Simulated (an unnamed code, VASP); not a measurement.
# Sc2Si2O7 (C2/m) in two plane-wave programs, part 2 of 2

Aim: how closely do two programs agree when they are given the same cell, functional and k mesh? The cell is taken from a series of runs on this material, whose earlier steps may have relaxed, scaled, displaced or heated it; both programs get it as it stands.

VASP 6.6.1 and the unnamed code.

So far. Step 2 (VASP: single point, HSE06): The run ends at a pressure of 0.03 GPa, with forces up to 0.53 eV/Å.

**3. The unnamed code: single point, HSE06**

Level of this step: the unnamed code beside VASP: Kohn-Sham DFT, plane waves, HSE06 (unnamed code).

The unnamed code runs on its default PAW (the set named soft_2) files.

The same cell, functional and mesh now go to the unnamed code.

Input file input.yaml:

```yaml
crystal:
  lattice:
    - [3.23970323, -4.24461096, -0.00073811]
    - [3.23970323, 4.24461096, -0.00073811]
    - [-1.028474965, 0.0, 4.581143205]
  atoms:
    - { symbol: Sc, position: [0.309552, 0.690448, 0.0] }
    - { symbol: Sc, position: [0.690448, 0.309552, 0.0] }
    - { symbol: Si, position: [0.226098, 0.226098, 0.40728] }
    - { symbol: Si, position: [0.773902, 0.773902, 0.59272] }
    - { symbol: O, position: [0.922397, 0.604758, 0.78814] }
    - { symbol: O, position: [0.395242, 0.077603, 0.21186] }
    - { symbol: O, position: [0.077603, 0.395242, 0.21186] }
    - { symbol: O, position: [0.604758, 0.922397, 0.78814] }
    - { symbol: O, position: [0.0, 0.0, 0.5] }
    - { symbol: O, position: [0.603091, 0.603091, 0.278571] }
    - { symbol: O, position: [0.396909, 0.396909, 0.721429] }
basis:
  ecutwfc: 420.0
  ecutrho_ratio: 4
  xc_grid: 2
  fft_grid_basis: typed
  precision: f64
kpoints:
  mp_grid: { grid: [2, 2, 2] }
  band_path: { path: [VBM, CBM], npoints: 1 }
hamiltonian:
  xc: hse06
  pseudopotentials: { kind: paw }
scf:
  max_iter: 100
  occupations: { method: fixed }
output:
  forces: true
checkpoint:
  write: "../host.hyb.run"
  compress: false
  write_wavefunctions: true
  write_every: 100000
```

The run is started by

```bash
> dft run input.yaml --threads 32 --pin off --max-ram 131891MiB --backend cuda --events-out ev --progress --plain --runs-dir out
```

Numbers of over 12 decimals in the logs are rounded to 6 here.

What it wrote:

```text
exact exchange: scf.exx.singularity resolves to wigner_seitz, which cuts the screened interaction at the faces of the exchange supercell's Wigner-Seitz cell, so that each pair interacts once, at the shortest of its separations (the periodic images that this leaves out come, for a point-like exchange hole, to about 0.007 eV on a filled level). The cut falls within the interaction's reach, and what an exchange supercel
Engine: dft, aarch64-unknown-linux-gnu
Pseudopotentials: kind: paw
Pseudopotential: Sc, paw, valence charge 11, recommended cutoff 420 eV (normal), Sc.paw
Pseudopotential: Si, paw, valence charge 4, recommended cutoff 420 eV (normal), Si.paw
Pseudopotential: O, paw, valence charge 6, recommended cutoff 420 eV (normal), O.paw
Functional definition: HSE06
  parameter a = 0.25
  parameter omega = 0.11/bohr
  exchange = pbe_x - a*pbe_x_sr(omega) + a*exact_x_sr(omega)
  correlation = pbe_c
davidson cushion auto → on  (no smearing: the cushion is to keep the highest requested band from converging to the state above it; pin scf.eigensolver.cushion to override)
device memory: the entry about to start is reckoned to put 3.5 GiB on a device that reports 183.5 GiB free
GPU FFT provider: cuFFT
GPU libraries: cuBLAS 13.8.1, cuFFT 12.4.0, cuSOLVER 12.3.2
Crystal: 11 atoms, lattice volume = 125.987 Å³
Basis set: ecut = 420 eV, 2441 PW (Γ), exchange–correlation on 72×72×64 points (8 copies of the dense FFT grid, shifted against one another)
Bands: 47, of which v1, the nominal top of the filled ones, is band 36 counted from 1 (35 counted from 0)
Symmetry: 4 space group operations
Space group: C2/m (ITA 12), of the structure as read, at distance tolerance 5.0e-5 Å
k-points: 6 of 8
Non-local potential: Sc, projectors of the file, l = 0: 3, l = 1: 2, l = 2: 3, l = 3: 1
Non-local potential: Si, projectors of the file, l = 0: 2, l = 1: 2, l = 2: 2
Non-local potential: O, projectors of the file, l = 0: 2, l = 1: 2, l = 2: 1
PAW form: soft (Blöchl's): semilocal exchange-correlation on the pseudo side does not see the compensation charge
PAW frozen core: Sc, regenerated for the run's functional, and the local potential with it (the file was generated under x = pbe(κ = 0.804, μ = 0.219515), c = pbe(β = 0.066725))
PAW frozen core: Si, regenerated for the run's functional, and the local potential with it (the file was generated under x = pbe(κ = 0.804, μ = 0.219515), c = pbe(β = 0.066725))
PAW frozen core: O, regenerated for the run's functional, and the local potential with it (the file was generated under x = pbe(κ = 0.804, μ = 0.219515), c = pbe(β = 0.066725))
PAW one-centre angular grid: Sc, 590 points (default); XC on 64 Gauss nodes
PAW one-centre angular grid: Si, 110 points (default); XC on 64 Gauss nodes
PAW one-centre angular grid: O, 110 points (default); XC on 96 Gauss nodes
Initial density: superposition of atomic densities (neutral atoms: chi_scale 0, normalization atom), corrected by the library's trained network
Initial wavefunctions: pseudopotential atomic-orbital guess
GPU buffer pool allocated for 41472 grid points (all kernels)
GPU transforms: local potential and band sums: pruned to the plane-wave sphere, on 36×36×32
Functional: x = pbe(κ = 0.804, μ = 0.219515), c = pbe(β = 0.066725), warm-up for x = pbe(κ = 0.804, μ = 0.219515) + 0.25 (exact − pbe) at short range (hse, ω = 0.207870 Å⁻¹), c = pbe(β = 0.066725); HSE06 as pw.x's `hse` composes it (authors' and Libxc's form: `xc: wpbeh`)
SCF iter   1: F=—  HF=-9532.618973 eV  |Δ(HF+E_count)|=         —  Δρ=1.58e-3  dr2=9.42e-4  Hψ=1899
preconditioner: auto → none  [insulator: Δε(μ)=4.465 eV  Ē_g=16.021 eV  n_scr=32 (ndim 8)  ℏωp=27.3 eV  f_vac=0.048]
SCF iter   2: F=-9532.621386 eV  HF=-9532.620929 eV  |Δ(HF+E_count)|=   1.96e-3  Δρ=8.70e-4  dr2=3.22e-4  Hψ=1022
SCF 1 stopped early in 2 iterations: F = -9532.621386 eV  dr2 = 3.22e-4
  greatest PAW one-centre occupation: 0.998 electrons in one spin orbital (limit 2), on the Sc atom at site 1 (counted from 0), in its partial waves of l = 0
device memory: the entry about to start is reckoned to put 3.9 GiB (of the 4.0 GiB reckoned in all, the device holds 0.1 GiB already) on a device that reports 183.5 GiB free
GPU FFT provider: cuFFT
GPU libraries: cuBLAS 13.8.1, cuFFT 12.4.0, cuSOLVER 12.3.2
Initial density: handed on by an earlier stage of this run
Initial wavefunctions: those handed on with the density
GPU buffer pool allocated for 41472 grid points (all kernels)
GPU transforms: local potential and band sums: pruned to the plane-wave sphere, on 36×36×32
Functional: x = pbe(κ = 0.804, μ = 0.219515) + 0.25 (exact − pbe) at short range (hse, ω = 0.207870 Å⁻¹), c = pbe(β = 0.066725); HSE06 as pw.x's `hse` composes it (authors' and Libxc's form: `xc: wpbeh`)
Exchange kernel: α = 0.2500, screened, ω = 0.2079 Å⁻¹, Wigner–Seitz truncation, v(0) = 910.2432 eV·Å³, q-mesh 2×2×2, nearest image of the exchange supercell L = 9.39 Å, pair-density grid 25×25×24, without the augmentation charges, whose exchange is taken in its separable form by FFT convolution over the k-point mesh (sized by the pseudopotential files, 36×36×32 at the most), smooth part of the exact exchange by densi
Frozen-core exchange: fock
SCF iter   1: F=—  HF=-9533.931073 eV  |Δ(HF+E_count)|=         —  Δρ=1.29e-2  dr2=3.19e-1  Hψ=1504
[...]
Exchange kernel: α = 0.2500, screened, ω = 0.2079 Å⁻¹, Wigner–Seitz truncation, v(0) = 910.2432 eV·Å³, q-mesh 2×2×2, nearest image of the exchange supercell L = 9.39 Å, pair-density grid 25×25×24, without the augmentation charges, whose exchange is taken in its separable form by FFT convolution over the k-point mesh (sized by the pseudopotential files, 36×36×32 at the most), smooth part of the exact exchange by densi
Frozen-core exchange: fock
SCF iter   1: F=—  HF=-9533.853412 eV  |Δ(HF+E_count)|=         —  Δρ=8.93e-5  dr2=8.14e-6  Hψ=708
preconditioner: auto → none  [insulator: Δε(μ)=6.454 eV  Ē_g=18.799 eV  n_scr=32 (ndim 8)  ℏωp=27.3 eV  f_vac=0.056]
SCF iter   2: F=—  HF=-9533.853410 eV  |Δ(HF+E_count)|=   1.68e-6  Δρ=2.47e-5  dr2=4.48e-7  Hψ=839
SCF iter   3: F=—  HF=-9533.853411 eV  |Δ(HF+E_count)|=   9.61e-7  Δρ=1.47e-5  dr2=1.57e-7  Hψ=961
SCF iter   4: F=—  HF=-9533.853411 eV  |Δ(HF+E_count)|=   1.19e-8  Δρ=4.84e-6  dr2=1.13e-8  Hψ=714
SCF iter   5: F=-9533.853411 eV  HF=-9533.853411 eV  |Δ(HF+E_count)|=   1.55e-8  Δρ=2.14e-6  dr2=4.56e-9  Hψ=899
SCF 3 converged in 5 iterations: F = -9533.853411 eV  dr2 = 4.56e-9
  Residual-converged pass: ⟨swp⟩=3.0  Hψ=577  notcnv=0  max |occ|·‖R‖ = 9.8e-7 eV (tolerance 1.0e-6 eV)  dr2=4.56e-9  dr2_onsite=3.40e-10  max |Δocc| = 0.0e0
hybrid outer 2: dexx = +1.073e-6 eV, tail = 2.79e-8 eV, Δε = 1.81e-3 eV (about 3.93e-5 eV left of the loop's levels), ΔF = 3.63e-3 eV/Å (tail 3.33e-4)
device memory: the entry about to start is reckoned to put 1.1 GiB on a device that reports 183.5 GiB free
NSCF: frozen V_eff on 68 k-points, pencils in batches of 32, up to order 208
device memory: the entry about to start is reckoned to put 1.1 GiB on a device that reports 183.5 GiB free
NSCF: frozen V_eff on 68 k-points, pencils in batches of 32, up to order 208
device memory: the entry about to start is reckoned to put 1.1 GiB on a device that reports 183.5 GiB free
NSCF: frozen V_eff on 68 k-points, pencils in batches of 32, up to order 208
device memory: the entry about to start is reckoned to put 1.0 GiB on a device that reports 183.5 GiB free
NSCF: frozen V_eff on 43 k-points, pencils in batches of 32, up to order 208
device memory: the entry about to start is reckoned to put 0.7 GiB on a device that reports 183.5 GiB free
NSCF: frozen V_eff on 11 k-points
device memory: the entry about to start is reckoned to put 0.9 GiB on a device that reports 183.5 GiB free
NSCF: frozen V_eff on 26 k-points, pencils in batches of 32, up to order 208
device memory: the entry about to start is reckoned to put 0.7 GiB on a device that reports 183.5 GiB free
NSCF: frozen V_eff on 13 k-points
device memory: the entry about to start is reckoned to put 0.7 GiB on a device that reports 183.5 GiB free
NSCF: frozen V_eff on 9 k-points
device memory: the entry about to start is reckoned to put 0.7 GiB on a device that reports 183.5 GiB free
NSCF: frozen V_eff on 7 k-points
device memory: the entry about to start is reckoned to put 0.7 GiB on a device that reports 183.5 GiB free
NSCF: frozen V_eff on 16 k-points
device memory: the entry about to start is reckoned to put 0.7 GiB on a device that reports 183.5 GiB free
NSCF: frozen V_eff on 9 k-points
device memory: the entry about to start is reckoned to put 0.7 GiB on a device that reports 183.5 GiB free
NSCF: frozen V_eff on 3 k-points
device memory: the entry about to start is reckoned to put 0.7 GiB on a device that reports 183.5 GiB free
NSCF: frozen V_eff on 7 k-points
device memory: the entry about to start is reckoned to put 0.7 GiB on a device that reports 183.5 GiB free
NSCF: frozen V_eff on 2 k-points
hybrid SCF converged: 2 outer / 13 inner (+2 warm-up), last move |dexx| = 1.07e-6 eV, tail = 2.79e-8 eV
Stability not checked: this state was not tested for a lower state beside it, because the functional holds exact exchange (a hybrid, or Hartree-Fock), whose exchange loop this test does not read (fock_operator; see scf.lower_state_search)
Free energy (F): -9533.853411 eV
Frozen-core exchange: fock
Harris-Foulkes:  -9533.853411 eV  (|F-HF|=4.17e-9)
Internal energy: -9533.853411 eV  (E = F + TS)
E sigma→0 (E₀):  -9533.853411 eV
Fermi energy:    5.063126 eV
--- Per-component energies (eV) ---
  E_band       = -550.733464
  E_kinetic    = 1868.701199
  E_local      = -4507.390658  (includes V_loc(G=0)·N_el)
  E_nonlocal   = 526.030254
  E_hartree    = 1608.568635
  E_xc         = -679.641253
  E_vxc        = -816.562543  (∫ρ·V_xc dr)
  E_exx        = -219.062813  (= α·E_x^exact, valence–valence)
  E_paw        = -3992.044744  (= ΣΔE_a)
  E_vpaw       = -400.542135  (= ΣTr[D̂ρ^β])
  E_aug_tail   = 0.017627  (compensation charges beyond the density's cutoff)
  E_ewald      = -4138.401629
  E_core_change = -0.630030  (= ΣΔE_core)
  E_smearing   = -0.000000  (= −TS)
  E_closure    = 0.000000  (closes the sum)
  Σ components = -9533.853411   (vs F -9533.853411, Δ=0.00e0)
--- Forces (eV/Å), atoms counted from 1 ---
  atom   1  Sc     0.00000000    -0.01961227     0.00000000
  atom   2  Sc    -0.00000000     0.01961227    -0.00000000
  atom   3  Si    -0.03783792     0.00000000     0.03689845
  atom   4  Si     0.03783792    -0.00000000    -0.03689845
  atom   5  O      0.08379964     0.37823359    -0.24950141
  atom   6  O     -0.08379964     0.37823359     0.24950141
  [... 5 more lines of this table ...]
  max |Σ_I F_I| component: 5.55e-17 eV/Å
--- Band table (eV; the first three rows and the last of 6) ---
  k-point 0: bands = ["-45.5944", "-45.5607", "-22.8733", "-22.8425", "-22.7831", "-22.6454", "-22.6438", "-22.5378", "-15.3691", "-13.8098", "-13.7186", "-12.9604", "-12.9393", "-12.9354", "-12.8740"
  k-point 1: bands = ["-45.5942", "-45.5606", "-22.8718", "-22.8395", "-22.7997", "-22.6482", "-22.6426", "-22.5372", "-15.0585", "-13.9412", "-13.4352", "-13.3710", "-13.1038", "-12.9762", "-12.8503"
  k-point 2: bands = ["-45.5853", "-45.5699", "-22.9001", "-22.7622", "-22.7370", "-22.6895", "-22.6576", "-22.5941", "-14.9892", "-14.4478", "-13.2916", "-13.0892", "-13.0546", "-12.8864", "-12.8802"
  k-point 5: bands = ["-45.5789", "-45.5760", "-22.8921", "-22.8690", "-22.7185", "-22.7185", "-22.6286", "-22.5178", "-15.0739", "-13.9671", "-13.5417", "-13.2154", "-13.0908", "-12.9176", "-12.8785"
  guard bands above this table: 5 of the run's 47 bands. The solve was not asked for them (output.publish_guard_bands: true or output.eigenvalues: true publishes all)
```

Run time: 55 s. Hardware: 1 × NVIDIA GB200 with 32 threads of Arm Neoverse V2, shared host.

**4. Comparison**

Known differences besides the potentials themselves: exact exchange at q = 0 is treated differently, which shows on coarse meshes; VASP keeps PBE cores, the unnamed code makes them for the functional; fixed occupations in the unnamed code, narrow Gaussian smearing in VASP; the cutoff is 420 eV in the unnamed code and 520 eV in VASP; VASP takes a coarser grid for exact exchange (PRECFOCK = Fast). Total energies have different zeros and are not compared.

Both answers:

```csv
quantity,unnamed code,VASP,difference
gap on the k mesh (eV),6.452,6.448,+0.004
```

Forces on 7 of the 11 atoms, those with the largest forces and the largest differences (eV/Å; atoms numbered as in POSCAR):

```
atom        unnamed x, y, z           VASP x, y, z
 Si3   -0.038, 0.000, 0.037   -0.064, 0.000, 0.053
  O5   0.084, 0.378, -0.250   0.076, 0.408, -0.285
  O6   -0.084, 0.378, 0.250   -0.076, 0.408, 0.285
  O7  -0.084, -0.378, 0.250  -0.076, -0.408, 0.285
  O8  0.084, -0.378, -0.250  0.076, -0.408, -0.285
 O10    0.243, 0.000, 0.405    0.250, 0.000, 0.463
 O11  -0.243, 0.000, -0.405  -0.250, 0.000, -0.463
```

The forces differ by 24 meV/Å r.m.s., which is 11.0 % of the r.m.s. force of 0.219 eV/Å (both taken over all components). A gap on the mesh is an upper bound, since the band edges may lie between its points.

**5. What came out**

```
r.m.s. force difference (single point, HSE06) : 11 % of the r.m.s. force
```

What this shows: The r.m.s. force difference is 11 % of the r.m.s. force (single point, HSE06), beyond the 3 % picked in this series as the mark of a large difference. What causes the difference of the single point, HSE06 pair stays open here. How closely two codes agree says nothing of how well the functional describes the real material.

[Lines on the potential files, build, host, timing and source positions are cut from VASP's logs without a mark.]

[Logs are printed without paths, hosts, clocks, repeated set-up lines and the standing remarks that a program may print on its own settings, such as how far it seeks lower states.]

[Hosts, paths, dates, database ids (printed as entryN), source tags and the programs' standing remarks are cut or masked in the printed files.]

[VASP runs that did not converge can be left out without a line of their own.]
